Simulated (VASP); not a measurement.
# Gap, carriers and strain in MoS2, part 7 of 11

Aim: the gap of MoS2, the masses at its band edges and their response to strain. The start is a computed cell from the Materials Project.

VASP 6.6.1, plane waves and PAW; the level of theory is named at each step.

So far, least gap on mesh and path (eV): step 3 (bands on a dense mesh, PBEsol) 1.55; step 5 (bands with spin-orbit coupling, PBEsol, spin-orbit coupling) 1.54; step 8 (bands on the mesh of the strain series, PBEsol) 1.55; step 10 (bands of the strained cell, strain hydrostatic -0.5 %, PBEsol) 1.67.

## 11. Strained cell, atoms relaxed, strain hydrostatic 0.5 %

Level of this step: PBEsol; plane waves and PAW (Mo_sv, S) (VASP).

Input file INCAR:

```
SYSTEM = MoS2
PREC = Accurate
ENCUT = 400
EDIFF = 1E-06
NELM = 100
ISMEAR = 0
SIGMA = 0.02
LREAL = .FALSE.
ALGO = Normal
GGA = PS
NBANDS = 19
LASPH = .TRUE.
LORBIT = 11
LWAVE = .FALSE.
LCHARG = .FALSE.
KPAR = 4
IBRION = 2
NSW = 30
ISIF = 2
EDIFFG = -0.003
```

Input file POSCAR:

```
MoS2
1.0
    3.2000466280      0.0000000000      0.0000000000
   -1.6000233140      2.7713216730      0.0000000000
    0.0000000000      0.0000000000     17.4212730000
Mo S
1 2
Direct
    0.0000000000      0.0000000000      0.0000000000
    0.3333333330      0.6666666670      0.0890605251
    0.3333333330      0.6666666670      0.9109394749
```

Input file KPOINTS:

```
Automatic mesh
0
Gamma
10 10 2
0 0 0
```

The projector-augmented-wave data sets are Mo_sv and S (PBE family, release 64).

Started as:

```console
$ mpirun -np 4 vasp_std
```

Output:

```text
[... set-up lines as in an earlier step ...]
 entering main loop
       N       E                     dE             d eps       ncg     rms          rms(c)
DAV:   1     0.126105708329E+03    0.12611E+03   -0.11272E+04  1456   0.935E+02
DAV:   2    -0.164845845970E+02   -0.14259E+03   -0.14049E+03  1437   0.230E+02
DAV:   3    -0.248038193929E+02   -0.83192E+01   -0.82488E+01  1376   0.493E+01
DAV:   4    -0.249355330644E+02   -0.13171E+00   -0.13151E+00  1378   0.660E+00
[...]
DAV:  20    -0.233884359628E+02   -0.12249E-04   -0.87122E-07  1032   0.278E-03    0.758E-04
DAV:  21    -0.233884377433E+02   -0.17805E-05   -0.83016E-08   916   0.889E-04    0.475E-04
DAV:  22    -0.233884383454E+02   -0.60209E-06   -0.23870E-08   750   0.433E-04
   1 F= -.23388438E+02 E0= -.23388438E+02  d E =-.233884E+02
[...]
N       E                     dE             d eps       ncg     rms          rms(c)
DAV:   1    -0.233905909522E+02   -0.21532E-02   -0.29491E-01  1070   0.246E+00    0.560E-01
DAV:   2    -0.233916392435E+02   -0.10483E-02   -0.13893E-02  1253   0.627E-01    0.268E-01
DAV:   3    -0.233916191577E+02    0.20086E-04   -0.34513E-04  1303   0.121E-01    0.148E-01
DAV:   4    -0.233916273115E+02   -0.81538E-05   -0.26562E-04  1169   0.882E-02    0.470E-02
DAV:   5    -0.233916087356E+02    0.18576E-04   -0.11352E-04  1195   0.610E-02    0.132E-02
DAV:   6    -0.233916072522E+02    0.14834E-05   -0.57006E-06  1329   0.149E-02    0.735E-03
DAV:   7    -0.233916069051E+02    0.34714E-06   -0.10119E-06   740   0.532E-03
   2 F= -.23391607E+02 E0= -.23391607E+02  d E =-.316856E-02
 trial-energy change:   -0.003169  1 .order   -0.003145   -0.005768   -0.000521
 step:   1.0964(harm=  1.0993)  dis= 0.01293  next Energy=   -23.391632 (dE=-0.319E-02)
[...]
N       E                     dE             d eps       ncg     rms          rms(c)
DAV:   1    -0.233916235788E+02   -0.16327E-04   -0.27919E-03  1082   0.239E-01    0.531E-02
DAV:   2    -0.233916341664E+02   -0.10588E-04   -0.13208E-04  1235   0.611E-02    0.263E-02
DAV:   3    -0.233916341152E+02    0.51176E-07   -0.32428E-06  1126   0.119E-02
   3 F= -.23391634E+02 E0= -.23391634E+02  d E =-.319577E-02
[...]
reached required accuracy - stopping structural energy minimisation
```

Wall time 36 s (4 MPI ranks of AMD EPYC 7R43, shared host); peak memory 0.97 GiB.

Parts of OUTCAR (step 11):

```text
  Total       -1.7855426     -1.7855426     -0.1132168      0.0000000     -0.0000000     -0.0000000
  in kB      -18.5164479    -18.5164479     -1.1740815      0.0000000     -0.0000000     -0.0000000
  external PRESSURE =     -12.7356591 kB  Pullay stress =       0.0000000 kB

 POSITION                                       TOTAL-FORCE (eV/Angst)
 -----------------------------------------------------------------------------------
     -0.00000      0.00000      0.00000         0.000000      0.000000      0.000000
     -0.00000      1.84755      1.53862        -0.000000      0.000000     -0.000767
     -0.00000      1.84755     15.88266        -0.000000      0.000000      0.000767
 -----------------------------------------------------------------------------------
    total drift:                                0.000002     -0.000001     -0.000000

  FREE ENERGIE OF THE ION-ELECTRON SYSTEM (eV)
  ---------------------------------------------------
  free  energy   TOTEN  =       -23.3916341152 eV

  energy  without entropy=      -23.3916341152  energy(sigma->0) =      -23.39163412

[... 2 parts as in an earlier step ...]

[... 2 further parts left out ...]
[key lines of the parts left out:]
E-fermi :  -1.2292
```

The steps of the relaxation:

| step | energy less that of the first step (eV) | largest force (eV/Å) |
| --- | --- | --- |
| 1 | 0.0000 | 0.2445 |
| 2 | -0.0032 | 0.0221 |
| 3 | -0.0032 | 0.0008 |

The atoms that moved most (Å):

| atom | dx | dy | dz | length |
| --- | --- | --- | --- | --- |
| S2 | 0.000 | 0.000 | -0.013 | 0.013 |
| S3 | 0.000 | 0.000 | 0.013 | 0.013 |

The relaxed structure:

```
Mo S
1.0
     3.20005    0.00000    0.00000
    -1.60002    2.77132    0.00000
     0.00000    0.00000   17.42127
Mo S
1 2
Cartesian
  0.0000 0.0000 0.0000
  0.0000 1.8475 1.5386
  0.0000 1.8475 15.8827
```

The relaxation ends 1.1 meV an atom lower, with a largest force of 7.7e-4 eV/Å.

## 12. Bands of the strained cell, strain hydrostatic 0.5 %

Edit INCAR of step 11 so:

```diff
@@ -10,3 +10,3 @@
 GGA = PS
-NBANDS = 19
+NBANDS = 26
 LASPH = .TRUE.
@@ -16,5 +16,2 @@
 KPAR = 4
-IBRION = 2
-NSW = 30
 ISIF = 2
-EDIFFG = -0.003
```

Input file POSCAR:

```
MoS2
1.0
    3.2000466280      0.0000000000      0.0000000000
   -1.6000233140      2.7713216730      0.0000000000
    0.0000000000      0.0000000000     17.4212730000
Mo S
1 2
Direct
    0.0000000000      0.0000000000      0.0000000000
    0.3333333330      0.6666666670      0.0883181741
    0.3333333330      0.6666666670      0.9116818259
```

KPOINTS is that of step 11.

Input file KPOINTS_OPT:

```
Line mode
16
Line-mode
Reciprocal
  0.00000000   0.00000000   0.00000000 GAMMA
  0.50000000   0.00000000   0.00000000 M

  0.50000000   0.00000000   0.00000000 M
  0.33333333   0.33333333   0.00000000 K

  0.33333333   0.33333333   0.00000000 K
  0.00000000   0.00000000   0.00000000 GAMMA

  0.00000000   0.00000000   0.00000000 GAMMA
  0.00000000   0.00000000   0.50000000 A

  0.00000000   0.00000000   0.50000000 A
  0.50000000   0.00000000   0.50000000 L

  0.50000000   0.00000000   0.50000000 L
  0.33333333   0.33333333   0.50000000 H

  0.33333333   0.33333333   0.50000000 H
  0.00000000   0.00000000   0.50000000 A

  0.50000000   0.00000000   0.50000000 L
  0.50000000   0.00000000   0.00000000 M

  0.33333333   0.33333333   0.00000000 K
  0.33333333   0.33333333   0.50000000 H
```

Started as:

```console
$ mpirun -np 4 vasp_std
```

Output:

```text
[... set-up lines as in an earlier step ...]
 entering main loop
       N       E                     dE             d eps       ncg     rms          rms(c)
DAV:   1     0.116995829322E+03    0.11700E+03   -0.10749E+04  1856   0.680E+02
DAV:   2    -0.170511934899E+02   -0.13405E+03   -0.12857E+03  1860   0.187E+02
DAV:   3    -0.247884731080E+02   -0.77373E+01   -0.76491E+01  1776   0.378E+01
DAV:   4    -0.249268363087E+02   -0.13836E+00   -0.13824E+00  1976   0.555E+00
[...]
DAV:  20    -0.233916321276E+02   -0.29393E-05   -0.68879E-08  1292   0.105E-03    0.286E-04
DAV:  21    -0.233916348887E+02   -0.27611E-05   -0.71225E-08  1272   0.720E-04    0.209E-04
DAV:  22    -0.233916351612E+02   -0.27249E-06   -0.32565E-09  1166   0.202E-04
   1 F= -.23391635E+02 E0= -.23391635E+02  d E =-.571466E-89
 Start KPOINTS_OPT (optional k-point list driver)
k-point batch [1-28\144]
       N       E                     dE             ncg
DAV:   1    -0.901662495532E+04   -0.25824E+05     1864
DAV:   2    -0.127147297509E+05   -0.36981E+04     1896
DAV:   3    -0.129225874701E+05   -0.20786E+03     1750
DAV:   4    -0.129261311285E+05   -0.35437E+01     1862
DAV:   5    -0.129262149209E+05   -0.83792E-01     1818
DAV:   6    -0.129262181607E+05   -0.32398E-02     2004
DAV:   7    -0.129262182524E+05   -0.91783E-04     1822
DAV:   8    -0.129262182562E+05   -0.37354E-05     1612
DAV:   9    -0.129262182564E+05   -0.20142E-06     1230
[...]
k-point batch [141-144\144]
       N       E                     dE             ncg
DAV:   1     0.204894498188E+05   -0.50731E+04      264
DAV:   2     0.200087025194E+05   -0.48075E+03      276
DAV:   3     0.199888547533E+05   -0.19848E+02      266
DAV:   4     0.199885491015E+05   -0.30565E+00      272
DAV:   5     0.199885429304E+05   -0.61711E-02      288
DAV:   6     0.199885427242E+05   -0.20615E-03      304
DAV:   7     0.199885427174E+05   -0.68492E-05      304
DAV:   8     0.199885427172E+05   -0.19879E-06      232
```

It took 78 s on 4 MPI ranks; peak memory 1.1 GiB; 5.1 min of CPU time.

From OUTCAR (step 12):

```text
  Total       -1.7896631     -1.7896631     -0.1162790      0.0000000      0.0000000      0.0000000
  in kB      -18.5591774    -18.5591774     -1.2058376      0.0000000      0.0000000      0.0000000
  external PRESSURE =     -12.7747308 kB  Pullay stress =       0.0000000 kB

 POSITION                                       TOTAL-FORCE (eV/Angst)
 -----------------------------------------------------------------------------------
      0.00000      0.00000      0.00000        -0.000000      0.000000      0.000000
     -0.00000      1.84755      1.53862         0.000000     -0.000000     -0.000714
     -0.00000      1.84755     15.88266         0.000000     -0.000000      0.000714
 -----------------------------------------------------------------------------------
    total drift:                                0.000002     -0.000001     -0.000000

  FREE ENERGIE OF THE ION-ELECTRON SYSTEM (eV)
  ---------------------------------------------------
  free  energy   TOTEN  =       -23.3916351612 eV

  energy  without entropy=      -23.3916351612  energy(sigma->0) =      -23.39163516

[... 2 parts as in an earlier step ...]

[... 1 further part left out ...]
[key lines of the parts left out:]
E-fermi :  -1.1660
```

## 13. Strained cell, atoms relaxed, strain along x -0.5 %

Edit INCAR of step 12 so:

```diff
@@ -10,3 +10,3 @@
 GGA = PS
-NBANDS = 26
+NBANDS = 19
 LASPH = .TRUE.
@@ -16,2 +16,5 @@
 KPAR = 4
+IBRION = 2
+NSW = 30
 ISIF = 2
+EDIFFG = -0.003
```

Input file POSCAR:

```
MoS2
1.0
    3.1682053680      0.0000000000      0.0000000000
   -1.5841026840      2.7575340030      0.0000000000
    0.0000000000      0.0000000000     17.3346000000
Mo S
1 2
Direct
    0.0000000000      0.0000000000      0.0000000000
    0.3333333330      0.6666666670      0.0890605251
    0.3333333330      0.6666666670      0.9109394749
```

KPOINTS is that of step 12.

Started as:

```console
$ mpirun -np 4 vasp_std
```

Output:

```text
[... set-up lines as in an earlier step ...]
 entering main loop
       N       E                     dE             d eps       ncg     rms          rms(c)
DAV:   1     0.126405895251E+03    0.12641E+03   -0.11287E+04  3204   0.934E+02
DAV:   2    -0.165221477139E+02   -0.14293E+03   -0.14055E+03  3136   0.234E+02
DAV:   3    -0.247894927510E+02   -0.82673E+01   -0.82021E+01  3138   0.493E+01
DAV:   4    -0.249139526333E+02   -0.12446E+00   -0.12427E+00  2983   0.639E+00
[...]
DAV:  20    -0.234113477445E+02   -0.11962E-04   -0.90154E-07  2278   0.275E-03    0.725E-04
DAV:  21    -0.234113496350E+02   -0.18906E-05   -0.10960E-07  2032   0.913E-04    0.432E-04
DAV:  22    -0.234113499639E+02   -0.32886E-06   -0.85329E-09  1565   0.330E-04
   1 F= -.23411350E+02 E0= -.23411350E+02  d E =-.234113E+02
[...]
2 F= -.23411500E+02 E0= -.23411500E+02  d E =-.150023E-03
[...]
3 F= -.23411501E+02 E0= -.23411501E+02  d E =-.150766E-03
[...]
4 F= -.23411506E+02 E0= -.23411506E+02  d E =-.550642E-05
[...]
5 F= -.23411507E+02 E0= -.23411507E+02  d E =-.596481E-05
[...]
reached required accuracy - stopping structural energy minimisation
```

The job ended after 75 s (4 MPI ranks; peak memory 1.2 GiB; 4.9 min of CPU time).

OUTCAR, selected parts (step 13):

```text
  Total       -0.9837940     -1.2577438     -0.1149780      0.0000000      0.0000000      0.0000000
  in kB      -10.4079871    -13.3062217     -1.2164030      0.0000000      0.0000000      0.0000000
  external PRESSURE =      -8.3102039 kB  Pullay stress =       0.0000000 kB

 POSITION                                       TOTAL-FORCE (eV/Angst)
 -----------------------------------------------------------------------------------
      0.00000      0.00106      0.00000        -0.000000     -0.000637      0.000000
     -0.00000      1.83783      1.54644         0.000000      0.000319      0.000471
     -0.00000      1.83783     15.78816         0.000000      0.000319     -0.000471
 -----------------------------------------------------------------------------------
    total drift:                                0.000001     -0.000149      0.000000

  FREE ENERGIE OF THE ION-ELECTRON SYSTEM (eV)
  ---------------------------------------------------
  free  energy   TOTEN  =       -23.4115066947 eV

  energy  without entropy=      -23.4115066947  energy(sigma->0) =      -23.41150669

[... 1 part as in an earlier step ...]

[... 3 further parts left out ...]
[key lines of the parts left out:]
E-fermi :  -1.3288
```

The run keeps the 4 symmetry operations of its start, so it cannot find a distortion of lower symmetry.

No atom moved by 0.005 Å in the relaxation.

## 14. Bands of the strained cell, strain along x -0.5 %

Edit INCAR of step 13 so:

```diff
@@ -10,3 +10,3 @@
 GGA = PS
-NBANDS = 19
+NBANDS = 26
 LASPH = .TRUE.
@@ -16,5 +16,2 @@
 KPAR = 4
-IBRION = 2
-NSW = 30
 ISIF = 2
-EDIFFG = -0.003
```

Input file POSCAR:

```
MoS2
1.0
    3.1682053680      0.0000000000      0.0000000000
   -1.5841026840      2.7575340030      0.0000000000
    0.0000000000      0.0000000000     17.3346000000
Mo S
1 2
Direct
    0.0001918537      0.0003837074      0.0000000000
    0.3332374062      0.6664748133      0.0892112986
    0.3332374062      0.6664748133      0.9107887014
```

KPOINTS is that of step 13.

Input file KPOINTS_OPT:

```
Line mode
16
Line-mode
Reciprocal
  0.00000000   0.00000000   0.00000000 GAMMA
 -0.66500417   0.33250208   0.00000000 X

 -0.66500417   0.33250208   0.00000000 X
 -0.50000000   0.00000000   0.00000000 S

 -0.50000000   0.00000000   0.00000000 S
 -0.50000000   0.00000000   0.50000000 R

 -0.50000000   0.00000000   0.50000000 R
 -0.66500417   0.33250208   0.50000000 A

 -0.66500417   0.33250208   0.50000000 A
  0.00000000   0.00000000   0.50000000 Z

  0.00000000   0.00000000   0.50000000 Z
  0.00000000   0.00000000   0.00000000 GAMMA

  0.00000000   0.00000000   0.00000000 GAMMA
  0.00000000  -0.50000000   0.00000000 Y

  0.00000000  -0.50000000   0.00000000 Y
 -0.33499583  -0.33250208   0.00000000 X1

 -0.33499583  -0.33250208   0.00000000 X1
 -0.33499583  -0.33250208   0.50000000 A1

 -0.33499583  -0.33250208   0.50000000 A1
  0.00000000  -0.50000000   0.50000000 T

  0.00000000  -0.50000000   0.50000000 T
  0.00000000  -0.50000000   0.00000000 Y

  0.00000000   0.00000000   0.50000000 Z
  0.00000000  -0.50000000   0.50000000 T
```

Started as:

```console
$ mpirun -np 4 vasp_std
```

Output:

```text
[... set-up lines as in an earlier step ...]
 entering main loop
       N       E                     dE             d eps       ncg     rms          rms(c)
DAV:   1     0.116142257044E+03    0.11614E+03   -0.10860E+04  4096   0.687E+02
DAV:   2    -0.173295634118E+02   -0.13347E+03   -0.12876E+03  4170   0.187E+02
DAV:   3    -0.247832695363E+02   -0.74537E+01   -0.73699E+01  3924   0.374E+01
DAV:   4    -0.249163292990E+02   -0.13306E+00   -0.13295E+00  4240   0.548E+00
[...]
DAV:  20    -0.234115040798E+02   -0.29517E-05   -0.77356E-08  2860   0.112E-03    0.468E-04
DAV:  21    -0.234115063870E+02   -0.23072E-05   -0.55313E-08  2836   0.673E-04    0.267E-04
DAV:  22    -0.234115066268E+02   -0.23983E-06   -0.27581E-09  2646   0.184E-04
   1 F= -.23411507E+02 E0= -.23411507E+02  d E =-.788409E-42
 Start KPOINTS_OPT (optional k-point list driver)
k-point batch [1-62\192]
       N       E                     dE             ncg
DAV:   1    -0.204244955380E+05   -0.68706E+05     4152
DAV:   2    -0.281507484737E+05   -0.77263E+04     4340
DAV:   3    -0.285493325197E+05   -0.39858E+03     3910
DAV:   4    -0.285557888253E+05   -0.64563E+01     4260
DAV:   5    -0.285559285253E+05   -0.13970E+00     4198
DAV:   6    -0.285559329849E+05   -0.44596E-02     4460
DAV:   7    -0.285559331319E+05   -0.14703E-03     4198
DAV:   8    -0.285559331377E+05   -0.57913E-05     3594
DAV:   9    -0.285559331381E+05   -0.36579E-06     3062
[...]
k-point batch [187-192\192]
       N       E                     dE             ncg
DAV:   1     0.410550189281E+05   -0.64658E+04      392
DAV:   2     0.402798330487E+05   -0.77519E+03      424
DAV:   3     0.402392578210E+05   -0.40575E+02      352
DAV:   4     0.402385995249E+05   -0.65830E+00      432
DAV:   5     0.402385861703E+05   -0.13355E-01      390
DAV:   6     0.402385857435E+05   -0.42682E-03      440
DAV:   7     0.402385857268E+05   -0.16685E-04      398
DAV:   8     0.402385857260E+05   -0.76756E-06      352
```

Elapsed: 2.1 min, on 4 MPI ranks; peak memory 1.4 GiB; 8.6 min of CPU time.

OUTCAR, selected parts (step 14):

```text
  Total       -0.9837666     -1.2564372     -0.1129301      0.0000000      0.0000000      0.0000000
  in kB      -10.4076969    -13.2923982     -1.1947367      0.0000000      0.0000000      0.0000000
  external PRESSURE =      -8.2982773 kB  Pullay stress =       0.0000000 kB

 POSITION                                       TOTAL-FORCE (eV/Angst)
 -----------------------------------------------------------------------------------
      0.00000      0.00106      0.00000        -0.000000     -0.000188      0.000000
     -0.00000      1.83783      1.54644         0.000000      0.000094      0.000020
     -0.00000      1.83783     15.78816         0.000000      0.000094     -0.000020
 -----------------------------------------------------------------------------------
    total drift:                                0.000001      0.000056      0.000000

  FREE ENERGIE OF THE ION-ELECTRON SYSTEM (eV)
  ---------------------------------------------------
  free  energy   TOTEN  =       -23.4115066268 eV

  energy  without entropy=      -23.4115066268  energy(sigma->0) =      -23.41150663

[... 1 part as in an earlier step ...]

[... 2 further parts left out ...]
[key lines of the parts left out:]
E-fermi :  -1.2380
```

## 15. Strained cell, atoms relaxed, strain along x 0.5 %

Edit INCAR of step 14 so:

```diff
@@ -10,3 +10,3 @@
 GGA = PS
-NBANDS = 26
+NBANDS = 19
 LASPH = .TRUE.
@@ -16,2 +16,5 @@
 KPAR = 4
+IBRION = 2
+NSW = 30
 ISIF = 2
+EDIFFG = -0.003
```

Input file POSCAR:

```
MoS2
1.0
    3.2000466280      0.0000000000      0.0000000000
   -1.6000233140      2.7575340030      0.0000000000
    0.0000000000      0.0000000000     17.3346000000
Mo S
1 2
Direct
    0.0000000000      0.0000000000      0.0000000000
    0.3333333330      0.6666666670      0.0890605251
    0.3333333330      0.6666666670      0.9109394749
```

KPOINTS is that of step 14.

Started as:

```console
$ mpirun -np 4 vasp_std
```

Output:

```text
[... set-up lines as in an earlier step ...]
 entering main loop
       N       E                     dE             d eps       ncg     rms          rms(c)
DAV:   1     0.125105128899E+03    0.12511E+03   -0.11310E+04  3268   0.935E+02
DAV:   2    -0.163811841020E+02   -0.14149E+03   -0.13847E+03  3178   0.232E+02
DAV:   3    -0.247908286349E+02   -0.84096E+01   -0.83428E+01  3052   0.492E+01
DAV:   4    -0.249264374968E+02   -0.13561E+00   -0.13535E+00  3098   0.657E+00
[...]
DAV:  20    -0.233989766258E+02   -0.12255E-04   -0.93184E-07  2273   0.285E-03    0.704E-04
DAV:  21    -0.233989784783E+02   -0.18526E-05   -0.10382E-07  2034   0.916E-04    0.449E-04
DAV:  22    -0.233989788833E+02   -0.40501E-06   -0.11401E-08  1565   0.347E-04
   1 F= -.23398979E+02 E0= -.23398979E+02  d E =-.233990E+02
[... from here on, the cycles between the ionic steps are left out ...]
   2 F= -.23399135E+02 E0= -.23399135E+02  d E =-.156242E-03
   3 F= -.23399135E+02 E0= -.23399135E+02  d E =-.155950E-03
   4 F= -.23399135E+02 E0= -.23399135E+02  d E =-.155907E-03
   5 F= -.23399140E+02 E0= -.23399140E+02  d E =-.521527E-05
   6 F= -.23399141E+02 E0= -.23399141E+02  d E =-.578587E-05
[...]
reached required accuracy - stopping structural energy minimisation
```

Elapsed: 78 s, on 4 MPI ranks; peak memory 1.2 GiB; 5.2 min of CPU time.

From OUTCAR (step 15):

```text
  Total       -1.6966273     -1.4348213     -0.1088632      0.0000000      0.0000000      0.0000000
  in kB      -17.7707607    -15.0285609     -1.1402518      0.0000000      0.0000000      0.0000000
  external PRESSURE =     -11.3131911 kB  Pullay stress =       0.0000000 kB

 POSITION                                       TOTAL-FORCE (eV/Angst)
 -----------------------------------------------------------------------------------
      1.60002      2.75646      0.00000         0.000000      0.001250      0.000000
     -0.00000      1.83889      1.54115        -0.000000     -0.000625     -0.000016
     -0.00000      1.83889     15.79345        -0.000000     -0.000625      0.000016
 -----------------------------------------------------------------------------------
    total drift:                                0.000002      0.000172     -0.000000

  FREE ENERGIE OF THE ION-ELECTRON SYSTEM (eV)
  ---------------------------------------------------
  free  energy   TOTEN  =       -23.3991405761 eV

  energy  without entropy=      -23.3991405761  energy(sigma->0) =      -23.39914058

[... 2 parts as in an earlier step ...]

[... 2 further parts left out ...]
[key lines of the parts left out:]
E-fermi :  -1.1601
```

Hardly anything moved in the relaxation; the energy changed by under 0.2 meV an atom.

[end of part 7 of 11]

[Lines on the potential files, build, host, timing and source positions are cut from VASP's logs without a mark.]

[Logs are printed without paths, hosts, clocks, repeated set-up lines and the standing remarks that a program may print on its own settings, such as how far it seeks lower states.]

[Hosts, paths, dates, database ids (printed as entryN), source tags and the programs' standing remarks are cut or masked in the printed files.]

[In band tables of VASP the shares of atoms and orbitals are scaled to a sum of 1 inside the atoms' spheres.]
